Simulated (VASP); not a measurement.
# K2TaNbO6 (Fm-3m) in VASP: single point with PBEsol

Aim: the single point of K2TaNbO6 with PBEsol.

Program: VASP 6.6.1. These are calculated values, not measurements. Logs are shortened: lines on timing, memory, paths and dates and some standing lists are left out, and cuts for length are marked.

### Step 1. The cell of the first run

The structure is cubic, space group Fm-3m (No. 225). The conventional cell has a = 7.972 Å, b = 7.972 Å, c = 7.972 Å, α = 90.00°, β = 90.00°, γ = 90.00°. K (site symmetry -43m) has 12 O at 2.82 Å and 4 Ta at 3.45 Å and 4 Nb at 3.45 Å within 3.7 Å. Ta (site symmetry m-3m) has 6 O at 1.99 Å within 2.6 Å. Within 2.6 Å of Nb (site symmetry m-3m) lie 6 O at 1.99 Å. O (site symmetry 4mm) has 1 Ta at 1.99 Å and 1 Nb at 1.99 Å within 2.6 Å.

### Step 2. Single point, PBEsol

File INCAR:

```
SYSTEM = K2TaNbO6
  PREC = Accurate
  ENCUT = 700
  EDIFF = 1E-6
  ISMEAR = -1
  SIGMA = 0.02
  LREAL = .FALSE.
  LASPH = .TRUE.
  NELM = 120
  ALGO = Normal
  ISIF = 2
  LWAVE = .FALSE.
  LCHARG = .TRUE.
  GGA = PS
  LELF = .TRUE.
  LVHAR = .TRUE.
  NBANDS = 51
  GGA_COMPAT = .FALSE.
```

File KPOINTS:

```
Automatic mesh
0
G
  10 10 10
  0 0 0
```

File POSCAR:

```
K2TaNbO6
1.0
    0.0000000000      3.9859491249      3.9859491249
    3.9859491249      0.0000000000      3.9859491249
    3.9859491249      3.9859491249      0.0000000000
K Ta Nb O
2 1 1 6
Direct
    0.2500000000      0.2500000000      0.2500000000
    0.7500000000      0.7500000000      0.7500000000
    0.5000000000      0.5000000000      0.5000000000
    0.0000000000      0.0000000000      0.0000000000
    0.7499960678      0.2500039322      0.2500039322
    0.2500039322      0.7499960678      0.7499960678
    0.2500039322      0.7499960678      0.2500039322
    0.7499960678      0.2500039322      0.7499960678
    0.2500039322      0.2500039322      0.7499960678
    0.7499960678      0.7499960678      0.2500039322
```

Potentials or basis: VASP PAW PBE potentials, release 64 (K_sv, Ta_sv_GW, Nb_sv, O).

The run is started by

```
$ cat potpaw_PBE.64/K_sv/POTCAR potpaw_PBE.64/Ta_sv_GW/POTCAR potpaw_PBE.64/Nb_sv/POTCAR potpaw_PBE.64/O/POTCAR > POTCAR
$ mpirun -np 1 vasp_std > vasp.out
```

OUTCAR:

```text
SYSTEM = K2TaNbO6
   PREC = Accurate
   ENCUT = 700
   EDIFF = 1E-6
   ISMEAR = -1
   LREAL = .FALSE.
   LASPH = .TRUE.
   NELM = 120
   ISIF = 2
   GGA = PS

 ion  position               nearest neighbor table
   1  0.250  0.250  0.250-   5 2.82   7 2.82   9 2.82   6 2.82   8 2.82   9 2.82   6 2.82   7 2.82
                            10 2.82   5 2.82   8 2.82  10 2.82   3 3.45   3 3.45   3 3.45   3 3.45
   2  0.750  0.750  0.750-   6 2.82   7 2.82   9 2.82   5 2.82   8 2.82   9 2.82   5 2.82   7 2.82
                            10 2.82   6 2.82   8 2.82  10 2.82   3 3.45   3 3.45   3 3.45   3 3.45
   3  0.500  0.500  0.500-   5 1.99   6 1.99   7 1.99   8 1.99   9 1.99  10 1.99   1 3.45   1 3.45
                             1 3.45   2 3.45   1 3.45   2 3.45   2 3.45   2 3.45
   4  0.000  0.000  0.000-   5 1.99   6 1.99   7 1.99   8 1.99   9 1.99  10 1.99
   5  0.750  0.250  0.250-   3 1.99   4 1.99   1 2.82   1 2.82   2 2.82   2 2.82
   6  0.250  0.750  0.750-   3 1.99   4 1.99   2 2.82   1 2.82   1 2.82   2 2.82
   7  0.250  0.750  0.250-   3 1.99   4 1.99   1 2.82   1 2.82   2 2.82   2 2.82
   8  0.750  0.250  0.750-   3 1.99   4 1.99   2 2.82   1 2.82   1 2.82   2 2.82
   9  0.250  0.250  0.750-   3 1.99   4 1.99   1 2.82   1 2.82   2 2.82   2 2.82
  10  0.750  0.750  0.250-   3 1.99   4 1.99   2 2.82   1 2.82   1 2.82   2 2.82

  LATTYP: Found a face centered cubic cell.
 ALAT       =     7.9718982498

  Lattice vectors:

 A1 = (   0.0000000000,   3.9859491249,   3.9859491249)
 A2 = (   3.9859491249,   0.0000000000,   3.9859491249)
 A3 = (   3.9859491249,   3.9859491249,   0.0000000000)

Analysis of symmetry for initial positions (statically):
=====================================================================
 Subroutine PRICEL returns:
 Original cell was already a primitive cell.

 Routine SETGRP: Setting up the symmetry group for a
 face centered cubic supercell.

 Subroutine GETGRP returns: Found 48 space group operations
 (whereof 48 operations were pure point group operations)
 out of a pool of 48 trial point group operations.

The static configuration has the point symmetry O_h .

Analysis of symmetry for dynamics (positions and initial velocities):
=====================================================================
 Subroutine PRICEL returns:
 Original cell was already a primitive cell.

 Routine SETGRP: Setting up the symmetry group for a
 face centered cubic supercell.

 Subroutine GETGRP returns: Found 48 space group operations
 (whereof 48 operations were pure point group operations)
 out of a pool of 48 trial point group operations.

The dynamic configuration has the point symmetry O_h .

 Subroutine INISYM returns: Found 48 space group operations
 (whereof 48 operations are pure point group operations),
 and found     1 'primitive' translations

----------------------------------------------------------------------------------------

                                     Primitive cell

  volume of cell :     126.6558

  direct lattice vectors                    reciprocal lattice vectors
     0.000000000  3.985949125  3.985949125    -0.125440638  0.125440638  0.125440638
     3.985949125  0.000000000  3.985949125     0.125440638 -0.125440638  0.125440638
     3.985949125  3.985949125  0.000000000     0.125440638  0.125440638 -0.125440638

  length of vectors
     5.636983311  5.636983311  5.636983311     0.217269558  0.217269558  0.217269558

  position of ions in fractional coordinates (direct lattice)
     0.250000000  0.250000000  0.250000000
     0.750000000  0.750000000  0.750000000
     0.500000000  0.500000000  0.500000000
     0.000000000  0.000000000  0.000000000
     0.749996068  0.250003932  0.250003932
     0.250003932  0.749996068  0.749996068
     0.250003932  0.749996068  0.250003932
     0.749996068  0.250003932  0.749996068
     0.250003932  0.250003932  0.749996068
     0.749996068  0.749996068  0.250003932

  ion indices of the primitive-cell ions
   primitive index   ion index
                 1           1
                 2           2
                 3           3
                 4           4
                 5           5
                 6           6
                 7           7
                 8           8
                 9           9
                10          10

----------------------------------------------------------------------------------------

 KPOINTS: Automatic mesh

Automatic generation of k-mesh.
 Grid dimensions read from file:
 generate k-points for:   10   10   10

 Generating k-lattice:

  Cartesian coordinates                     Fractional coordinates (reciprocal lattice)
    -0.012544064  0.012544064  0.012544064     0.100000000  0.000000000  0.000000000
     0.012544064 -0.012544064  0.012544064     0.000000000  0.100000000  0.000000000
     0.012544064  0.012544064 -0.012544064     0.000000000  0.000000000  0.100000000

  Length of vectors
     0.021726956  0.021726956  0.021726956

  Shift w.r.t. Gamma in fractional coordinates (k-lattice)
     0.000000000  0.000000000  0.000000000

 Subroutine IBZKPT returns following result:
 ===========================================

 Found     47 irreducible k-points:

 Following reciprocal coordinates:
            Coordinates               Weight
  0.000000  0.000000  0.000000      1.000000
  0.100000  0.000000  0.000000      8.000000
  0.200000  0.000000  0.000000      8.000000
  0.300000  0.000000  0.000000      8.000000
  0.400000  0.000000  0.000000      8.000000
  0.500000  0.000000  0.000000      4.000000
[... 16 lines left out ...]
  0.300000  0.300000  0.000000      6.000000
  0.400000  0.300000  0.000000     24.000000
 [... further k-points ...]
   k-points           NKPTS =     47   k-points in BZ     NKDIM =     47   number of bands    NBANDS=     51
   number of dos      NEDOS =    301   number of ions     NIONS =     10
   total plane-waves  NPLWV = 125000
   dimension x,y,z NGX =    50 NGY =   50 NGZ =   50
   dimension x,y,z NGXF=   100 NGYF=  100 NGZF=  100
   ions per type =               2   1   1   6
   NGX,Y,Z   is equivalent  to a cutoff of  14.75, 14.75, 14.75 a.u.
   NGXF,Y,Z  is equivalent  to a cutoff of  29.49, 29.49, 29.49 a.u.
 SYSTEM =  K2TaNbO6
   PREC   = accura    normal or accurate (medium, high low for compatibility)
   ISTART =      0    job   : 0-new  1-cont  2-samecut
   ICHARG =      2    charge: 1-file 2-atom 10-const
   ISPIN  =      1    spin polarized calculation?
   LNONCOLLINEAR =      F non collinear calculations
   LSORBIT =      F    spin-orbit coupling
   LASPH  =      T    aspherical Exc in radial PAW
   ENCUT  =  700.0 eV  51.45 Ry    7.17 a.u.  12.16 12.16 12.16*2*pi/ulx,y,z
   NELM   =    120;   NELMIN=  2; NELMDL= -5     # of ELM steps
   EDIFF  = 0.1E-05   stopping-criterion for ELM
   LREAL  =      F    real-space projection
   EDIFFG = 0.1E-04   stopping-criterion for IOM
   NSW    =      0    number of steps for IOM
   IBRION =     -1    ionic relax: 0-MD 1-quasi-New 2-CG
   NFREE  =      0    steps in history (QN), initial steepest desc. (CG)
   ISIF   =      2    stress and relaxation
   ISYM   =      2    0-nonsym 1-usesym 2-fastsym
   POTIM  = 0.5000    time-step for ionic-motion
   TEBEG  =    0.0;   TEEND  =   0.0 temperature during run
   PSTRESS=    0.0 pullay stress
   NELECT =      80.0000    total number of electrons
   NUPDOWN=      -1.0000    fix difference up-down
   EMIN   =  10.00;   EMAX   =-10.00  energy-range for DOS
   EFERMI =   0.00;   METHOD = LEGACY
   ISMEAR =    -1;   SIGMA  =   0.02  broadening in eV -4-tet -1-fermi 0-gaus
   EFERMI_NEDOS =   21; number of points for ismear=-14 and -15
   IALGO  =     38    algorithm
   IMIX   =      4    mixing-type and parameters
     AMIX     =   0.40;   BMIX     =  1.00
     AMIX_MAG =   1.60;   BMIX_MAG =  1.00
  volume/ion in A,a.u.               =      12.67        85.47
  Fermi-wavevector in a.u.,A,eV,Ry     =   1.404634  2.654373 26.844237  1.972996
  Thomas-Fermi vector in A             =   2.527176
   LORBIT       =      0    0 simple, 1 ext, 2 COOP (PROOUT), +10 PAW based schemes
   GGA     = PS    functional components
   LHFCALC =     F    Hartree Fock is set to
   AEXX    =    0.0000 exact exchange contribution
   IVDW    =     0    specifies the selected vdW correction
   LEPSILON=     F    determine dielectric tensor
   LRPA    =     F    only Hartree local field effects (RPA)
 non-spin polarized calculation
  energy-cutoff  :      700.00
  volume of cell :      126.66
 maximum number of plane-waves:      5346
 NGX is ok and might be reduce to    50
   NGX = 25   NGY = 25   NGZ = 25

 number of electron      79.9999992 magnetization

 Free energy of the ion-electron system (eV)
  ---------------------------------------------------
  ext. energy  EPLUGINS =         0.00000000
  ---------------------------------------------------
  free energy    TOTEN  =       -86.23244376 eV

  energy without entropy =      -86.23244376  energy(sigma->0) =      -86.23244376

 E-fermi :   3.5921     XC(G=0): -11.1967

 val. band max:        3.1830227152   @ k =   0.0000   0.0000   0.0000
 cond. band min:       4.9668046444   @ k =   0.0000   0.0000   0.0000
 fundamental gap:      1.7837819292
 Fermi energy:         3.5921081639

 k-point     1 :       0.0000    0.0000    0.0000
  band No.  band energies     occupation
      1     -64.3126      2.00000
      2     -51.5745      2.00000
      3     -30.8267      2.00000
      4     -30.8267      2.00000
      5     -30.8267      2.00000
      6     -27.7553      2.00000
[... 43 lines left out ...]
     50      11.0923      0.00000
     51      11.0923      0.00000

 k-point     2 :       0.1000    0.0000    0.0000
  band No.  band energies     occupation
      1     -64.3127      2.00000
      2     -51.5745      2.00000
      3     -30.8268      2.00000
      4     -30.8267      2.00000
      5     -30.8267      2.00000
      6     -27.7557      2.00000
[... 1180 lines left out ...]
 k-point    24 :       0.4000    0.3000    0.0000
  band No.  band energies     occupation
      1     -64.3127      2.00000
      2     -51.5745      2.00000
      3     -30.8273      2.00000
      4     -30.8270      2.00000
      5     -30.8270      2.00000
      6     -27.7581      2.00000
[... 43 lines left out ...]
     50      12.1389      0.00000
     51      12.3162      0.00000

 [... further k-points ...]

------------------------ aborting loop because EDIFF is reached ----------------------------------------

  FORCE on cell =-STRESS in cart. coord.  units (eV):
  Direction    XX          YY          ZZ          XY          YZ          ZX
  --------------------------------------------------------------------------------------
  -------------------------------------------------------------------------------------
  Total       -0.0220313     -0.0220313     -0.0220313     -0.0000000      0.0000000      0.0000000
  in kB       -0.2786925     -0.2786925     -0.2786925     -0.0000000      0.0000000      0.0000000
  external PRESSURE =      -0.2786925 kB  Pullay stress =       0.0000000 kB

 VOLUME and BASIS-vectors are now :
 -----------------------------------------------------------------------------
  energy-cutoff  :      700.00
  volume of cell :      126.66
      direct lattice vectors                 reciprocal lattice vectors
     0.000000000  3.985949125  3.985949125    -0.125440638  0.125440638  0.125440638
     3.985949125  0.000000000  3.985949125     0.125440638 -0.125440638  0.125440638
     3.985949125  3.985949125  0.000000000     0.125440638  0.125440638 -0.125440638

 POSITION                                       TOTAL-FORCE (eV/Angst)
 -----------------------------------------------------------------------------------
      1.99297      1.99297      1.99297        -0.000000     -0.000000     -0.000000
      5.97892      5.97892      5.97892         0.000000     -0.000000      0.000000
      3.98595      3.98595      3.98595         0.000000     -0.000000      0.000000
      0.00000      0.00000      0.00000         0.000000     -0.000000     -0.000000
      1.99301      3.98595      3.98595        -0.036894     -0.000000      0.000000
      5.97889      3.98595      3.98595         0.036894     -0.000000      0.000000
      3.98595      1.99301      3.98595         0.000000     -0.036894      0.000000
      3.98595      5.97889      3.98595         0.000000      0.036894      0.000000
      3.98595      3.98595      1.99301         0.000000     -0.000000     -0.036894
      3.98595      3.98595      5.97889         0.000000     -0.000000      0.036894
 -----------------------------------------------------------------------------------
    total drift:                               -0.000000     -0.000000     -0.000000

  FREE ENERGIE OF THE ION-ELECTRON SYSTEM (eV)
  ---------------------------------------------------
  free  energy   TOTEN  =       -86.2324437616 eV

  energy  without entropy=      -86.2324437616  energy(sigma->0) =      -86.23244376
```

Wall time 13 min (1 thread of Intel Xeon Platinum 8259CL at 2.50GHz (Skylake/Cascade Lake), shared host); peak memory 0.66 GiB.

What came out:

| Property | Result |
| --- | --- |
| Free energy | -86.2324 eV |
| Pressure | 0.0 GPa |
| Band gap on the k mesh | 1.78 eV |

Levels at points of the mesh, in eV from the valence-band top:
| k point | band 38 | band 39 | band 40 | band 41 | band 42 | band 43 |
| --- | --- | --- | --- | --- | --- | --- |
| (0.00, 0.00, 0.00) | 0.00 | 0.00 | 0.00 | 1.78 | 1.78 | 1.78 |
| (0.50, 0.00, 0.00) | -0.84 | -0.58 | -0.57 | 3.66 | 3.80 | 3.80 |
| (0.50, 0.50, 0.00) | -0.85 | -0.85 | -0.04 | 1.92 | 4.24 | 4.24 |

Caveat: the PAW data sets were made with another functional, which shifts forces and pressure a little; spin-orbit coupling is left out, which moves the levels of the heavy elements. A k mesh can miss the band edges.
